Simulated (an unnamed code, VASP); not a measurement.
# Zn23Sb8N24 (V_Zn hop (3.1 A)): VASP beside the unnamed code, part 2 of 2

Wanted: the spread between two codes on one cell, functional and k mesh. The cell is taken from a series of runs on this material, whose earlier steps may have relaxed, scaled, displaced or heated it; both programs get it as it stands.

VASP 6.6.1 and the unnamed code.

So far. Step 2 (VASP: single point, r2SCAN, pair 1): The run ends at a pressure of 1.72 GPa, with forces up to 0.24 eV/Å.

### 5. The unnamed code: single point, r2SCAN, pair 2

Level of this step: the unnamed code beside VASP: Kohn-Sham DFT, plane waves, r2SCAN (unnamed code).

With cell and atoms fixed, the geometry can't cause a difference; cores, projectors, grids and the points listed under the comparison can.

The cell is taken from a series of runs on this material, whose earlier steps may have relaxed, scaled, displaced or heated it; both programs get it as it stands.

Contents of input.yaml:

```yaml
crystal:
  lattice:
    - [6.75971426, -6.53433939, 0.00612541]
    - [6.75971426, 6.53433939, 0.00612541]
    - [-6.39637934, 0.0, 9.04065438]
  atoms:
    - { symbol: Zn, position: [0.17907643, 0.17304105, 0.43884792] }
    - { symbol: Zn, position: [0.34400207, 0.11917768, 0.23750957] }
    - { symbol: Zn, position: [0.1202612, 0.34013276, 0.23524466] }
    - { symbol: Sb, position: [0.46923169, 0.46935139, 0.49997425] }
    - { symbol: "N", position: [0.02800173, 0.28654837, 0.34385099] }
    - { symbol: "N", position: [0.29816004, 0.02897962, 0.35017019] }
    - { symbol: "N", position: [0.15427141, 0.15006736, 0.09182104] }
    - { symbol: Zn, position: [0.17798509, 0.17874433, 0.93677366] }
    - { symbol: Zn, position: [0.33939011, 0.12442269, 0.73875707] }
    - { symbol: Zn, position: [0.11360826, 0.34366252, 0.73584761] }
    - { symbol: Sb, position: [0.46714671, 0.472486, 1.00293895] }
    - { symbol: "N", position: [0.02763949, 0.29510863, 0.8497932] }
    - { symbol: "N", position: [0.2919433, 0.0267063, 0.84686239] }
    - { symbol: "N", position: [0.1480223, 0.15521104, 0.59403059] }
    - { symbol: Zn, position: [0.16894746, 0.6762433, 0.4300768] }
    - { symbol: Zn, position: [0.34366709, 0.62324693, 0.24264087] }
    - { symbol: Zn, position: [0.12359179, 0.8439569, 0.23778986] }
    - { symbol: Sb, position: [0.4710329, 0.97287109, 0.50512551] }
    - { symbol: "N", position: [0.04115298, 0.80475374, 0.35383747] }
    - { symbol: "N", position: [0.2911102, 0.52552759, 0.34930245] }
    - { symbol: "N", position: [0.15464782, 0.65206352, 0.09450805] }
    - { symbol: Zn, position: [0.17513673, 0.67746147, 0.93766781] }
    - { symbol: Zn, position: [0.34371058, 0.62155401, 0.74314911] }
    - { symbol: Zn, position: [0.11864651, 0.84149383, 0.73508276] }
    - { symbol: Sb, position: [0.46644402, 0.96920052, 0.99959338] }
    - { symbol: "N", position: [0.02597586, 0.79334495, 0.8465211] }
    - { symbol: "N", position: [0.28741535, 0.52595932, 0.8463837] }
    - { symbol: "N", position: [0.15710727, 0.65175011, 0.59319578] }
    - { symbol: Zn, position: [0.67824535, 0.175151, 0.44189795] }
    - { symbol: Zn, position: [0.84108798, 0.11558658, 0.23957157] }
    - { symbol: Zn, position: [0.62545168, 0.33733085, 0.24323965] }
    - { symbol: Sb, position: [0.98064837, 0.46649993, 0.49963755] }
    - { symbol: "N", position: [0.52818345, 0.29151279, 0.35176786] }
    - { symbol: "N", position: [0.79294627, 0.02701552, 0.35206256] }
    - { symbol: "N", position: [0.65117844, 0.14971035, 0.09447964] }
    - { symbol: Zn, position: [0.67685348, 0.18036819, 0.94158552] }
    - { symbol: Zn, position: [0.84310061, 0.12443378, 0.74397082] }
    - { symbol: Zn, position: [0.62224011, 0.34417367, 0.74494219] }
    - { symbol: Sb, position: [0.97263585, 0.47070238, 1.00557336] }
    - { symbol: "N", position: [0.52611328, 0.29471364, 0.85211818] }
    - { symbol: "N", position: [0.79187465, 0.02907567, 0.85174366] }
    - { symbol: "N", position: [0.65330145, 0.15505334, 0.59864001] }
    - { symbol: Zn, position: [0.68294416, 0.68083756, 0.44533115] }
    - { symbol: Zn, position: [0.63122653, 0.83538005, 0.24866782] }
    - { symbol: Sb, position: [0.9731971, 0.96249429, 0.49620235] }
    - { symbol: "N", position: [0.53130979, 0.79390601, 0.35826857] }
    - { symbol: "N", position: [0.78952333, 0.52080746, 0.36873833] }
    - { symbol: "N", position: [0.63458803, 0.65657247, 0.08831277] }
    - { symbol: Zn, position: [0.6792362, 0.67766752, 0.94513009] }
    - { symbol: Zn, position: [0.83902857, 0.62665976, 0.74688334] }
    - { symbol: Zn, position: [0.61771842, 0.84462752, 0.74131896] }
    - { symbol: Sb, position: [0.97120253, 0.97058939, 1.00013068] }
    - { symbol: "N", position: [0.52787621, 0.79301621, 0.85123711] }
    - { symbol: "N", position: [0.79475915, 0.53013061, 0.85537427] }
    - { symbol: "N", position: [0.65032928, 0.65280363, 0.59770671] }
basis:
  ecutwfc: 500
  xc_grid: 2
hamiltonian:
  xc: r2scan
kpoints:
  mp_grid: { grid: [1, 1, 1], shift: [0.25, 0.25, 0.25] }
scf:
  occupations: { method: fermi_dirac, width: 0.01 }
  max_iter: 150
output:
  forces: true
  eigenvalues: true
checkpoint:
  write: "../q0.end.r2scan.run"
  compress: false
  write_wavefunctions: false
  write_every: 100000
```

The run is started by

```
dft run input.yaml --threads 32 --pin off --max-ram 84787MiB --backend cuda --events-out ev --progress --plain --runs-dir out --max-vram 78GiB
```

The log of the run:

```text
[...]
Crystal: 55 atoms, lattice volume = 799.168 Å³
Basis set: ecut = 500 eV, 20277 PW (Γ), exchange–correlation on 144×144×162 points (8 copies of the dense FFT grid, shifted against one another)
Bands: 313, of which v1, the nominal top of the filled ones, is band 258 counted from 1 (257 counted from 0)
[...]
SCF iter   6: F=—  HF=-137714.119008 eV  |F-HF|=—  |Δ(HF+E_count)|=   3.03e-5  Δρ=7.78e-4  dr2=6.79e-3  dr2_τ=2.34e-4  ethr=7.02e-6  ⟨swp⟩=3.0  Hψ=460  notcnv=0  defer=36
SCF iter   7: F=—  HF=-137714.120619 eV  |F-HF|=—  |Δ(HF+E_count)|=   1.61e-3  Δρ=4.58e-4  dr2=2.60e-3  dr2_τ=1.01e-4  ethr=1.32e-6  ⟨swp⟩=3.0  Hψ=459  notcnv=0  defer=36
[...]
SCF 1 converged in 13 iterations: F = -137714.120469 eV  dr2 = 1.38e-8
[...]
SCF converged after 13 iterations
[...]
--- Band table (eV) ---
[...]
```

Elapsed: 2.2 s, on 1 × NVIDIA GB200 (shared by up to 2 runs) with 32 threads of Arm Neoverse V2, shared host; peak memory 1.4 GiB.

### 6. VASP: single point, r2SCAN, pair 2

The same cell, functional, mesh and smearing now go to VASP, with its own data sets.

Contents of INCAR:

```
SYSTEM = Zn23Sb8N24
PREC = Accurate
ENCUT = 580
EDIFF = 1E-06
NELM = 120
ISMEAR = -1
SIGMA = 0.01
LREAL = Auto
ALGO = Normal
METAGGA = R2SCAN
LASPH = .TRUE.
NBANDS = 256
LORBIT = 11
LWAVE = .FALSE.
LCHARG = .FALSE.
ISIF = 2
ISYM = 0
GGA_COMPAT = .FALSE.
LMIXTAU = .TRUE.
NCORE = 2
```

Contents of POSCAR:

```
Zn23Sb8N24
1.0
    6.7597142595     -6.5343393903      0.0061254106
    6.7597142595      6.5343393903      0.0061254106
   -6.3963793386      0.0000000000      9.0406543823
Zn Sb N
23 8 24
Direct
    0.1790764306      0.1730410489      0.4388479176
    0.3440020727      0.1191776829      0.2375095666
    0.1202612007      0.3401327633      0.2352446640
    0.1779850924      0.1787443345      0.9367736594
    0.3393901120      0.1244226935      0.7387570663
    0.1136082631      0.3436625198      0.7358476070
    0.1689474645      0.6762433041      0.4300767956
    0.3436670905      0.6232469251      0.2426408670
    0.1235917894      0.8439569027      0.2377898640
    0.1751367317      0.6774614671      0.9376678147
    0.3437105762      0.6215540055      0.7431491132
    0.1186465069      0.8414938321      0.7350827629
    0.6782453548      0.1751510044      0.4418979479
    0.8410879815      0.1155865794      0.2395715660
    0.6254516813      0.3373308468      0.2432396459
    0.6768534792      0.1803681931      0.9415855202
    0.8431006115      0.1244337765      0.7439708159
    0.6222401092      0.3441736717      0.7449421898
    0.6829441639      0.6808375632      0.4453311534
    0.6312265339      0.8353800520      0.2486678164
    0.6792361980      0.6776675216      0.9451300865
    0.8390285672      0.6266597620      0.7468833427
    0.6177184194      0.8446275249      0.7413189616
    0.4692316858      0.4693513894      0.4999742469
    0.4671467060      0.4724860004      0.0029389516
    0.4710328979      0.9728710906      0.5051255123
    0.4664440173      0.9692005205      0.9995933780
    0.9806483666      0.4664999307      0.4996375512
    0.9726358536      0.4707023761      0.0055733611
    0.9731971045      0.9624942899      0.4962023479
    0.9712025350      0.9705893866      0.0001306764
    0.0280017306      0.2865483663      0.3438509909
    0.2981600410      0.0289796185      0.3501701856
    0.1542714093      0.1500673564      0.0918210408
    0.0276394851      0.2951086318      0.8497931978
    0.2919433023      0.0267063047      0.8468623875
    0.1480222957      0.1552110401      0.5940305931
    0.0411529760      0.8047537443      0.3538374664
    0.2911101996      0.5255275931      0.3493024486
    0.1546478193      0.6520635215      0.0945080504
    0.0259758553      0.7933449494      0.8465210991
    0.2874153474      0.5259593237      0.8463837017
    0.1571072710      0.6517501058      0.5931957847
    0.5281834522      0.2915127864      0.3517678635
    0.7929462668      0.0270155227      0.3520625631
    0.6511784388      0.1497103461      0.0944796404
    0.5261132784      0.2947136411      0.8521181819
    0.7918746522      0.0290756730      0.8517436625
    0.6533014494      0.1550533411      0.5986400101
    0.5313097878      0.7939060135      0.3582685686
    0.7895233287      0.5208074580      0.3687383312
    0.6345880349      0.6565724712      0.0883127681
    0.5278762150      0.7930162119      0.8512371059
    0.7947591507      0.5301306096      0.8553742655
    0.6503292828      0.6528036268      0.5977067134
```

Contents of KPOINTS:

```
Points of the shifted mesh
1
Reciprocal
 0.2500000000  0.2500000000  0.2500000000 1
```

PAW data sets: Zn, Sb and N (PBE family, release 64).

The run is started by

```
mpirun -np 8 vasp_std
```

The log of the run:

```text
[banner, memory and clock lines left out]
running    8 mpi-ranks, on    1 nodes
[...]
[... a notice as in an earlier step ...]

 LDA part: xc-table for (None), standard interpolation
 POSCAR, INCAR and KPOINTS ok, starting setup
[...]
entering main loop
       N       E                     dE             d eps       ncg     rms          rms(c)
DAV:   1     0.503884441446E+04    0.50388E+04   -0.20260E+05   512   0.238E+03
DAV:   2     0.571485413308E+03   -0.44674E+04   -0.43150E+04   512   0.632E+02
DAV:   3    -0.585320763999E+03   -0.11568E+04   -0.10813E+04   552   0.258E+02
DAV:   4    -0.755994467777E+03   -0.17067E+03   -0.16692E+03   568   0.994E+01
[...]
DAV:  21    -0.625913260526E+03   -0.27336E-04   -0.86711E-05   560   0.304E-02    0.123E-02
DAV:  22    -0.625913271798E+03   -0.11271E-04   -0.19727E-05   552   0.180E-02    0.107E-02
DAV:  23    -0.625913271095E+03    0.70258E-06   -0.74574E-06   352   0.130E-02
   1 F= -.62591327E+03 E0= -.62591229E+03  d E =-.195902E-02
```

Hardware: 8 MPI ranks of Intel Xeon Platinum 8259CL at 2.50GHz (Skylake/Cascade Lake), shared host.

From OUTCAR (step 6):

```text
  Total       10.9319263      9.6040326     10.5879346     -0.8852520      2.9755344     -0.0499174
  in kB       21.9163911     19.2542219     21.2267544     -1.7747586      5.9653691     -0.1000746
  external PRESSURE =      20.7991225 kB  Pullay stress =       0.0000000 kB

 POSITION                                       TOTAL-FORCE (eV/Angst)
 -----------------------------------------------------------------------------------
     -0.42682     -0.03944      3.96963         0.050832      0.011578      0.060565
      1.61176     -1.46908      2.15008         0.013443     -0.059593     -0.049579
      1.60742      1.43672      2.12959         0.017161      0.086757     -0.060965
     -3.58057      0.00496      8.47123         0.052570      0.000765      0.052979
     -1.59013     -1.40467      6.68169         0.016554     -0.036399     -0.031572
     -1.61574      1.50325      6.65534         0.004287      0.033314     -0.050159
      2.96231      3.31484      3.89335        -0.020831     -0.028089      0.023095
      4.98404      1.82687      2.19955         0.010285     -0.056520     -0.026900
      5.01936      4.70711      2.15570         0.022984      0.041091     -0.054279
     -0.23436      3.28236      8.48235         0.023744      0.005406      0.059027
      1.77145      1.81552      6.72447         0.025817     -0.054205     -0.055756
      1.78841      4.72333      6.65151         0.036661      0.047065     -0.045610
      2.94217     -3.28739      4.00027         0.019752     -0.006932      0.052316
      4.93446     -4.74067      2.17174        -0.003098     -0.051225     -0.055617
[...]
-----------------------------------------------------------------------------------
    total drift:                                0.037566     -0.048494      0.010364

  FREE ENERGIE OF THE ION-ELECTRON SYSTEM (eV)
  ---------------------------------------------------
  free  energy   TOTEN  =      -625.9132710952 eV

  energy  without entropy=     -625.9113120796  energy(sigma->0) =     -625.91229159

[... 2 parts as in an earlier step ...]

[... 1 further part left out ...]
[key lines of the parts left out:]
E-fermi :   3.2789
```

The run ends at a pressure of 2.08 GPa, with forces up to 0.21 eV/Å.

### 7. Differences

What differs besides the data sets and the points named for the pairs above, as far as they apply: the data sets hold 516 valence electrons in the unnamed code (on its default PAW (the set named soft_2) files) and 436 in VASP. Total energies have different zeros and are not compared.

Both answers:

```csv
quantity,unnamed code,VASP,difference
gap on the k mesh (eV),0.096,0.095,+0.001
```

Forces on 10 of the 55 atoms, those with the largest forces and the largest differences (eV/Å; atoms numbered as in POSCAR):

```csv
atom,"unnamed code x, y, z","VASP x, y, z"
Sb24,"0.170, 0.007, -0.135","0.074, 0.009, -0.061"
Sb25,"0.185, -0.034, -0.112","0.063, -0.031, -0.059"
Sb26,"0.196, -0.007, -0.149","0.114, -0.001, -0.081"
Sb27,"0.191, 0.001, -0.133","0.106, 0.001, -0.065"
Sb28,"0.198, 0.008, -0.174","0.118, -0.024, -0.089"
Sb30,"0.141, 0.004, -0.153","0.052, 0.026, -0.057"
Sb31,"0.186, 0.015, -0.141","0.098, 0.015, -0.070"
N34,"-0.214, 0.007, -0.069","-0.187, 0.006, -0.078"
N43,"-0.240, -0.013, -0.068","-0.198, -0.011, -0.074"
N52,"-0.216, -0.051, -0.077","-0.183, -0.090, -0.047"
```

The forces differ by 33 meV/Å r.m.s., which is 41.8 % of the r.m.s. force of 0.079 eV/Å (both taken over all components). A gap on the mesh is an upper bound, since the band edges may lie between its points.

### 8. Results

```
r.m.s. force difference (single point, r2SCAN, pair 1) : 32 meV/Å
r.m.s. force difference (single point, r2SCAN, pair 2) : 33 meV/Å
```

In words: The r.m.s. force difference is 33 meV/Å (single point, r2SCAN, pair 2), beyond the 12 meV/Å picked in this series as the mark of a large difference. The data sets hold unlike numbers of valence electrons (516 in the unnamed code and 436 in VASP), so part of the differences may come from the potentials. What causes the difference of the single point, r2SCAN, pair 1 pair stays open here. What causes the difference of the single point, r2SCAN, pair 2 pair stays open here. Such differences can come from data sets, numerical settings and the points named under the comparisons, not from the functional's error against experiment.

[Lines on the potential files, build, host, timing and source positions are cut from VASP's logs without a mark.]

[Logs are printed without paths, hosts, clocks, repeated set-up lines and the standing remarks that a program may print on its own settings, such as how far it seeks lower states.]

[Hosts, paths, dates, database ids (printed as entryN), source tags and the programs' standing remarks are cut or masked in the printed files.]

[VASP runs that did not converge can be left out without a line of their own.]
